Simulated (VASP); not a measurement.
# Band-edge properties of SbAs, part 2 of 3

The runs below take SbAs at its given cell and follow the band edges through several levels. The start is a cell from a database of measured crystal structures.

VASP 6.6.1, plane waves and PAW; the level of theory is named at each step.

Still holding for the runs below: The k-mesh is coarse for a metal.

So far. Step 3 (Bands on a dense mesh): At -5.3 GPa the cell is away from the equilibrium volume of this level: left free, it would shrink.

## 4. Bands with spin-orbit coupling

This step: LDA, spin-orbit coupling; plane waves and PAW (Sb, As) (VASP 6.6.1).

Spin-orbit coupling can split and shift the band edges, more so for heavy elements, so the bands are solved again with spinors.

INCAR reads:

```
SYSTEM = SbAs
PREC = Accurate
ENCUT = 400
EDIFF = 1E-06
NELM = 100
ISMEAR = 0
SIGMA = 0.02
LREAL = .FALSE.
ALGO = Normal
GGA = CA
LNONCOLLINEAR = .TRUE.
MAGMOM = 0 0 0 0 0 0
NBANDS = 22
GGA_COMPAT = .FALSE.
LASPH = .TRUE.
LSORBIT = .TRUE.
LORBIT = 11
LWAVE = .FALSE.
LCHARG = .FALSE.
KPAR = 4
ISIF = 2
```

POSCAR reads:

```
SbAs
1.0
    2.0127501600      1.1620618460      3.6123330000
   -2.0127501600      1.1620618460      3.6123330000
    0.0000000000     -2.3241236930      3.6123330000
Sb As
1 1
Direct
    0.5000000000      0.5000000000      0.5000000000
    0.0000000000      0.0000000000      0.0000000000
```

KPOINTS reads:

```
Automatic mesh
0
Gamma
8 8 8
0 0 0
```

KPOINTS_OPT reads:

```
Line mode
16
Line-mode
Reciprocal
  0.00000000   0.00000000   0.00000000 GAMMA
  0.50000000   0.00000000   0.00000000 L

  0.50000000   0.00000000   0.00000000 L
  0.50000000   0.23565754  -0.23565754 B1

  0.76434246   0.50000000   0.23565754 B
  0.50000000   0.50000000   0.50000000 Z

  0.50000000   0.50000000   0.50000000 Z
  0.00000000   0.00000000   0.00000000 GAMMA

  0.00000000   0.00000000   0.00000000 GAMMA
  0.36782877   0.00000000  -0.36782877 X

  0.63217123   0.36782877   0.00000000 Q
  0.50000000   0.50000000   0.00000000 F

  0.50000000   0.50000000   0.00000000 F
  0.63217123   0.63217123   0.23565754 P1

  0.63217123   0.63217123   0.23565754 P1
  0.50000000   0.50000000   0.50000000 Z

  0.50000000   0.00000000   0.00000000 L
  0.76434246   0.36782877   0.36782877 P
```

PAW data sets: Sb and As (LDA family, release 64).

Run with:

```console
$ mpirun -np 4 vasp_ncl
```

Output:

```text
[... set-up lines as in an earlier step ...]
 entering main loop
       N       E                     dE             d eps       ncg     rms          rms(c)
DAV:   1     0.287636414341E+02    0.28764E+02   -0.30528E+03  2860   0.602E+02
DAV:   2    -0.796970093801E+01   -0.36733E+02   -0.35167E+02  3916   0.115E+02
DAV:   3    -0.102014067881E+02   -0.22317E+01   -0.21862E+01  3500   0.287E+01
DAV:   4    -0.102226001468E+02   -0.21193E-01   -0.21183E-01  3300   0.326E+00
DAV:   5    -0.102227997972E+02   -0.19965E-03   -0.19965E-03  3406   0.353E-01    0.312E+00
DAV:   6    -0.101479263911E+02    0.74873E-01   -0.16363E-01  3076   0.190E+00    0.189E+00
DAV:   7    -0.101467500483E+02    0.11763E-02   -0.23848E-02  3418   0.841E-01    0.851E-01
DAV:   8    -0.101455620387E+02    0.11880E-02   -0.83364E-04  3094   0.175E-01    0.432E-01
DAV:   9    -0.101453783183E+02    0.18372E-03   -0.23438E-04  3316   0.909E-02    0.549E-02
DAV:  10    -0.101453597358E+02    0.18583E-04   -0.74495E-05  3084   0.436E-02    0.287E-02
DAV:  11    -0.101453597224E+02    0.13353E-07   -0.12218E-05  3052   0.227E-02    0.179E-03
DAV:  12    -0.101453597757E+02   -0.53336E-07   -0.60445E-07  2440   0.534E-03
   1 F= -.10145360E+02 E0= -.10145303E+02  d E =-.113385E-03  mag=     0.0000     0.0000     0.0000
 Start KPOINTS_OPT (optional k-point list driver)
k-point batch [1-65\144]
       N       E                     dE             ncg
DAV:   1     0.334016816527E+04   -0.83652E+04     2860
DAV:   2     0.972944783937E+03   -0.23672E+04     3920
DAV:   3     0.807951088746E+03   -0.16499E+03     3580
DAV:   4     0.806240862854E+03   -0.17102E+01     3276
DAV:   5     0.806226251886E+03   -0.14611E-01     3278
DAV:   6     0.806225970172E+03   -0.28171E-03     3322
DAV:   7     0.806225962358E+03   -0.78140E-05     3146
DAV:   8     0.806225962129E+03   -0.22877E-06     2332
[...]
k-point batch [131-144\144]
       N       E                     dE             ncg
DAV:   1     0.148725411966E+05   -0.33907E+04      616
DAV:   2     0.143905024870E+05   -0.48204E+03      912
DAV:   3     0.143633739779E+05   -0.27129E+02      754
DAV:   4     0.143631466342E+05   -0.22734E+00      694
DAV:   5     0.143631441347E+05   -0.24995E-02      730
DAV:   6     0.143631440838E+05   -0.50872E-04      706
DAV:   7     0.143631440825E+05   -0.12980E-05      678
DAV:   8     0.143631440825E+05   -0.33324E-07      476
```

The job ended after 58 s (4 MPI ranks of Intel Xeon Platinum 8259CL at 2.50GHz (Skylake/Cascade Lake), shared host; peak memory 1.2 GiB).

From OUTCAR (step 4):

```text
The static configuration has the point symmetry D_3d.

 Found     65 irreducible k-points:

   k-points           NKPTS =     65   k-points in BZ     NKDIM =     65   number of bands    NBANDS=     22

   NELECT =      10.0000    total number of electrons

 E-fermi :   6.2963

 k-point     1 :       0.0000    0.0000    0.0000
  band No.  band energies     occupation
    ...
      6       3.7938      1.00000
      7       4.9047      1.00000
      8       4.9047      1.00000
      9       5.2020      1.00000
     10       5.2020      1.00000
     11       9.3786      0.00000
     12       9.3786      0.00000
     13      10.0643      0.00000
     14      10.0643      0.00000
     15      10.3880      0.00000
    ...

 k-point     2 :       0.1250    0.0000   -0.0000
  band No.  band energies     occupation
    ...
      6       3.9473      1.00000
      7       4.9589      1.00000
      8       4.9589      1.00000
      9       5.2523      1.00000
     10       5.2523      1.00000
     11       8.7043      0.00000
     12       8.7043      0.00000
     13       9.2687      0.00000
     14       9.2687      0.00000
     15       9.5681      0.00000
    ...

  Total       -1.2166911     -1.2166911     -2.5848547      0.0000000      0.0000000      0.0000000
  in kB      -38.4532260    -38.4532260    -81.6937004      0.0000000      0.0000000      0.0000000
  external PRESSURE =     -52.8667175 kB  Pullay stress =       0.0000000 kB

 POSITION                                       TOTAL-FORCE (eV/Angst)
 -----------------------------------------------------------------------------------
      0.00000     -0.00000      5.41850         0.000000     -0.000000     -0.000000
      0.00000      0.00000      0.00000        -0.000000      0.000000      0.000000
 -----------------------------------------------------------------------------------
    total drift:                                0.000000      0.000000      0.000000

  FREE ENERGIE OF THE ION-ELECTRON SYSTEM (eV)
  ---------------------------------------------------
  free  energy   TOTEN  =       -10.1453597757 eV

  energy  without entropy=      -10.1452463903  energy(sigma->0) =      -10.14530308

 Spin-Orbit-Coupling matrix elements
 Ion:    1  E_soc:     -0.1435839
 Ion:    2  E_soc:     -0.0290392

 total charge
# of ion       s       p       d       tot
------------------------------------------
    1        1.241   1.060   0.047   2.348
    2        1.302   1.354   0.033   2.690
--------------------------------------------------
tot          2.543   2.414   0.080   5.038

 magnetization (x)
# of ion       s       p       d       tot
------------------------------------------
    1        0.000   0.000   0.000   0.000
    2       -0.000  -0.000   0.000  -0.000
--------------------------------------------------
tot          0.000  -0.000   0.000   0.000

 magnetization (y)
# of ion       s       p       d       tot
------------------------------------------
    1        0.000  -0.000   0.000   0.000
    2        0.000   0.000   0.000   0.000
--------------------------------------------------
tot          0.000  -0.000   0.000   0.000

 magnetization (z)
# of ion       s       p       d       tot
------------------------------------------
    1        0.000   0.000   0.000   0.000
    2        0.000   0.000   0.000   0.000
--------------------------------------------------
tot          0.000   0.000   0.000   0.000

[... 7 parts as in an earlier step ...]

[... 5 further parts left out ...]
```

LASPH is switched on together with spin-orbit coupling, so the change from the scalar run holds both.

This step gave:

```yaml
scf_cycles: 12
bands: 22
irreducible_k_points: 65
free_energy_toten: -10.15 eV
energy_at_zero_smearing: -10.15 eV
fermi_energy: 6.296 eV
pressure: -5.287 GPa
```

The spin moment in the PAW sphere vanishes on all atoms.

On-site spin-orbit energy by atom:

| atom | on-site spin-orbit energy (eV) |
| --- | --- |
| Sb1 | -0.144 |
| As2 | -0.029 |

Electronic bands along the path, in eV, zero at the Fermi level; # counts the bands kept:

| point | #5 | #6 | #7 | #8 | #9 | #10 | #11 | #12 |
| --- | --- | --- | --- | --- | --- | --- | --- | --- |
| Γ | -1.39 | -1.39 | -1.09 | -1.09 | 3.08 | 3.08 | 3.77 | 3.77 |
| 0.53 of the way | -1.22 | -1.22 | -0.79 | -0.79 | 0.99 | 0.99 | 1.47 | 1.47 |
| L | -1.00 | -1.00 | -0.75 | -0.75 | -0.20 | -0.20 | 0.12 | 0.12 |
| 0.53 of the way | -3.59 | -3.59 | -0.64 | -0.64 | -0.47 | -0.47 | 3.57 | 3.57 |
| B1 | -4.97 | -4.97 | -0.07 | -0.07 | 0.27 | 0.27 | 5.40 | 5.40 |
| jump to B | -4.97 | -4.97 | -0.07 | -0.07 | 0.27 | 0.27 | 5.40 | 5.40 |
| 0.47 of the way | -3.57 | -3.57 | 0.15 | 0.15 | 0.54 | 0.54 | 4.46 | 4.46 |
| Z | -0.37 | -0.37 | -0.10 | -0.10 | 0.55 | 0.55 | 0.57 | 0.57 |
| 0.53 of the way | -0.93 | -0.93 | -0.73 | -0.73 | 1.69 | 1.69 | 2.19 | 2.19 |
| Γ | -1.39 | -1.39 | -1.09 | -1.09 | 3.08 | 3.08 | 3.77 | 3.77 |
| 0.47 of the way | -0.98 | -0.98 | -0.17 | -0.17 | 0.14 | 0.14 | 0.41 | 0.41 |
| X | -3.39 | -3.39 | -2.76 | -2.76 | 2.90 | 2.90 | 3.36 | 3.36 |
| jump to Q | -3.39 | -3.39 | -2.76 | -2.76 | 2.90 | 2.90 | 3.36 | 3.36 |
| 0.47 of the way | -3.88 | -3.88 | -3.14 | -3.14 | 3.31 | 3.31 | 4.30 | 4.30 |
| F | -4.08 | -4.08 | -3.26 | -3.26 | 2.52 | 2.52 | 5.06 | 5.06 |
| 0.47 of the way | -3.75 | -3.75 | -3.15 | -3.15 | 2.83 | 2.83 | 4.60 | 4.60 |
| P1 | -2.97 | -2.97 | -2.69 | -2.69 | 3.41 | 3.41 | 3.76 | 3.76 |
| 0.53 of the way | -1.80 | -1.80 | -1.32 | -1.32 | 1.86 | 1.86 | 2.61 | 2.61 |
| Z | -0.37 | -0.37 | -0.10 | -0.10 | 0.55 | 0.55 | 0.57 | 0.57 |
| jump to L | -1.00 | -1.00 | -0.75 | -0.75 | -0.20 | -0.20 | 0.12 | 0.12 |
| 0.53 of the way | -2.08 | -2.08 | -1.68 | -1.68 | 1.60 | 1.60 | 2.10 | 2.10 |
| P | -2.97 | -2.97 | -2.69 | -2.69 | 3.41 | 3.41 | 3.76 | 3.76 |

Of the projections kept (Sb, As), the largest for each band there; the rest of the weight can lie on other orbitals:

| point | #5 | #6 | #7 | #8 | #9 | #10 | #11 | #12 |
| --- | --- | --- | --- | --- | --- | --- | --- | --- |
| Γ | As 0.61 | As 0.61 | As 0.64 | As 0.64 | Sb 0.59 | Sb 0.59 | Sb 0.65 | Sb 0.65 |
| L | Sb 0.80 | Sb 0.80 | As 0.93 | As 0.93 | Sb 0.82 | Sb 0.82 | Sb 0.84 | Sb 0.84 |
| B1 | As 0.54 | As 0.54 | As 0.80 | As 0.80 | Sb 0.83 | Sb 0.83 | As 0.77 | As 0.77 |
| B | As 0.54 | As 0.54 | As 0.80 | As 0.80 | Sb 0.83 | Sb 0.83 | As 0.77 | As 0.77 |
| Z | As 0.93 | As 0.93 | Sb 0.85 | Sb 0.85 | Sb 0.65 | Sb 0.65 | Sb 0.93 | Sb 0.93 |
| Γ | As 0.61 | As 0.61 | As 0.64 | As 0.64 | Sb 0.59 | Sb 0.59 | Sb 0.65 | Sb 0.65 |

## 5. Orbitals for bands with HSE06

This step: PBE; plane waves and PAW (Sb, As) (VASP 6.6.1).

The hybrid starts from PBE orbitals, which saves many expensive cycles.

INCAR reads:

```
SYSTEM = SbAs
PREC = Accurate
ENCUT = 400
EDIFF = 1E-05
NELM = 100
ISMEAR = 0
SIGMA = 0.02
LREAL = .FALSE.
ALGO = Normal
GGA = PE
NBANDS = 11
LORBIT = 11
LWAVE = .TRUE.
LCHARG = .FALSE.
KPAR = 4
```

POSCAR is that of step 4.

KPOINTS reads:

```
Automatic mesh
0
Gamma
4 4 4
0 0 0
```

Run with:

```console
$ mpirun -np 4 vasp_std
```

Output:

```text
[banner, memory and clock lines left out]
running    4 mpi-ranks, on    1 nodes
 distrk:  each k-point on    1 cores,    4 groups
 distr:  one band on    1 cores,    1 groups

 POSCAR found type information on POSCAR SbAs
 POSCAR found :  2 types and       2 ions
|                                                                             |
|               ----> ADVICE to this user running VASP <----                  |
|                                                                             |
|     You enforced a specific xc type in the INCAR file but a different       |
|     [... a line on the potential file left out ...]
|     I HOPE YOU KNOW WHAT YOU ARE DOING!                                     |
|                                                                             |

 LDA part: xc-table for (Slater+PW92), standard interpolation
 POSCAR, INCAR and KPOINTS ok, starting setup
 FFT: planning ... GRIDC
 FFT: planning ... GRID_SOFT
 FFT: planning ... GRID
 WAVECAR not read
 entering main loop
       N       E                     dE             d eps       ncg     rms          rms(c)
DAV:   1     0.210666775767E+02    0.21067E+02   -0.32871E+03   286   0.592E+02
DAV:   2    -0.750642279966E+01   -0.28573E+02   -0.27018E+02   415   0.991E+01
DAV:   3    -0.876697368077E+01   -0.12606E+01   -0.12467E+01   356   0.206E+01
DAV:   4    -0.877628899330E+01   -0.93153E-02   -0.93136E-02   313   0.213E+00
DAV:   5    -0.877636654846E+01   -0.77555E-04   -0.77554E-04   345   0.220E-01    0.317E+00
DAV:   6    -0.869229964773E+01    0.84067E-01   -0.42049E-01   298   0.219E+00    0.195E+00
DAV:   7    -0.869367392707E+01   -0.13743E-02   -0.22540E-02   316   0.919E-01    0.943E-01
DAV:   8    -0.869470926936E+01   -0.10353E-02   -0.40642E-03   301   0.356E-01    0.133E-01
DAV:   9    -0.869469478839E+01    0.14481E-04   -0.18940E-03   321   0.172E-01    0.608E-02
DAV:  10    -0.869465634211E+01    0.38446E-04   -0.19770E-04   316   0.765E-02    0.390E-02
DAV:  11    -0.869466667390E+01   -0.10332E-04   -0.40185E-05   313   0.384E-02    0.553E-03
DAV:  12    -0.869466617788E+01    0.49602E-06   -0.13875E-06   152   0.742E-03
   1 F= -.86946662E+01 E0= -.86940169E+01  d E =-.129862E-02
 writing wavefunctions
```

Elapsed: 3.6 s, on 4 MPI ranks; peak memory 0.57 GiB; 12 s of CPU time.

From OUTCAR (step 5):

```text
   k-points           NKPTS =     13   k-points in BZ     NKDIM =     13   number of bands    NBANDS=     11

   NELECT =      10.0000    total number of electrons

 E-fermi :   6.5466

 k-point     1 :       0.0000    0.0000    0.0000
  band No.  band energies     occupation
      1      -6.7818      2.00000
      2       1.3781      2.00000
      3       4.1236      2.00000
      4       5.3005      2.00000
      5       5.3005      2.00000
      6      10.1218      0.00000
      7      10.1218      0.00000
      8      10.5575      0.00000
      9      11.2915      0.00000
     10      12.3955      0.00000
    ...

  Total        0.1234219      0.1234219     -1.8965325      0.0000000      0.0000000      0.0000000
  in kB        3.9007201      3.9007201    -59.9394453      0.0000000      0.0000000      0.0000000
  external PRESSURE =     -17.3793351 kB  Pullay stress =       0.0000000 kB

 POSITION                                       TOTAL-FORCE (eV/Angst)
 -----------------------------------------------------------------------------------
      0.00000     -0.00000      5.41850         0.000000      0.000000     -0.000000
      0.00000      0.00000      0.00000        -0.000000     -0.000000      0.000000
 -----------------------------------------------------------------------------------
    total drift:                                0.000000      0.000000      0.000000

  FREE ENERGIE OF THE ION-ELECTRON SYSTEM (eV)
  ---------------------------------------------------
  free  energy   TOTEN  =        -8.6946661779 eV

  energy  without entropy=       -8.6933675620  energy(sigma->0) =       -8.69401687

[... 6 parts as in an earlier step ...]

[... 10 further parts left out ...]
```

The PAW data sets were made with LDA, a small mismatch for this functional.

Numbers from this step:

* bands: 11
* irreducible k-points: 13
* free energy (TOTEN): -8.695 eV
* energy at zero smearing: -8.694 eV
* Fermi energy: 6.547 eV
* pressure: -1.738 GPa

(Part 2 of 3 ends here.)

[Lines on the potential files, build, host, timing and source positions are cut from VASP's logs without a mark.]

[Logs are printed without paths, hosts, clocks, repeated set-up lines and the standing remarks that a program may print on its own settings, such as how far it seeks lower states.]

[Hosts, paths, dates, database ids (printed as entryN), source tags and the programs' standing remarks are cut or masked in the printed files.]

[In band tables of VASP the shares of atoms and orbitals are scaled to a sum of 1 inside the atoms' spheres.]
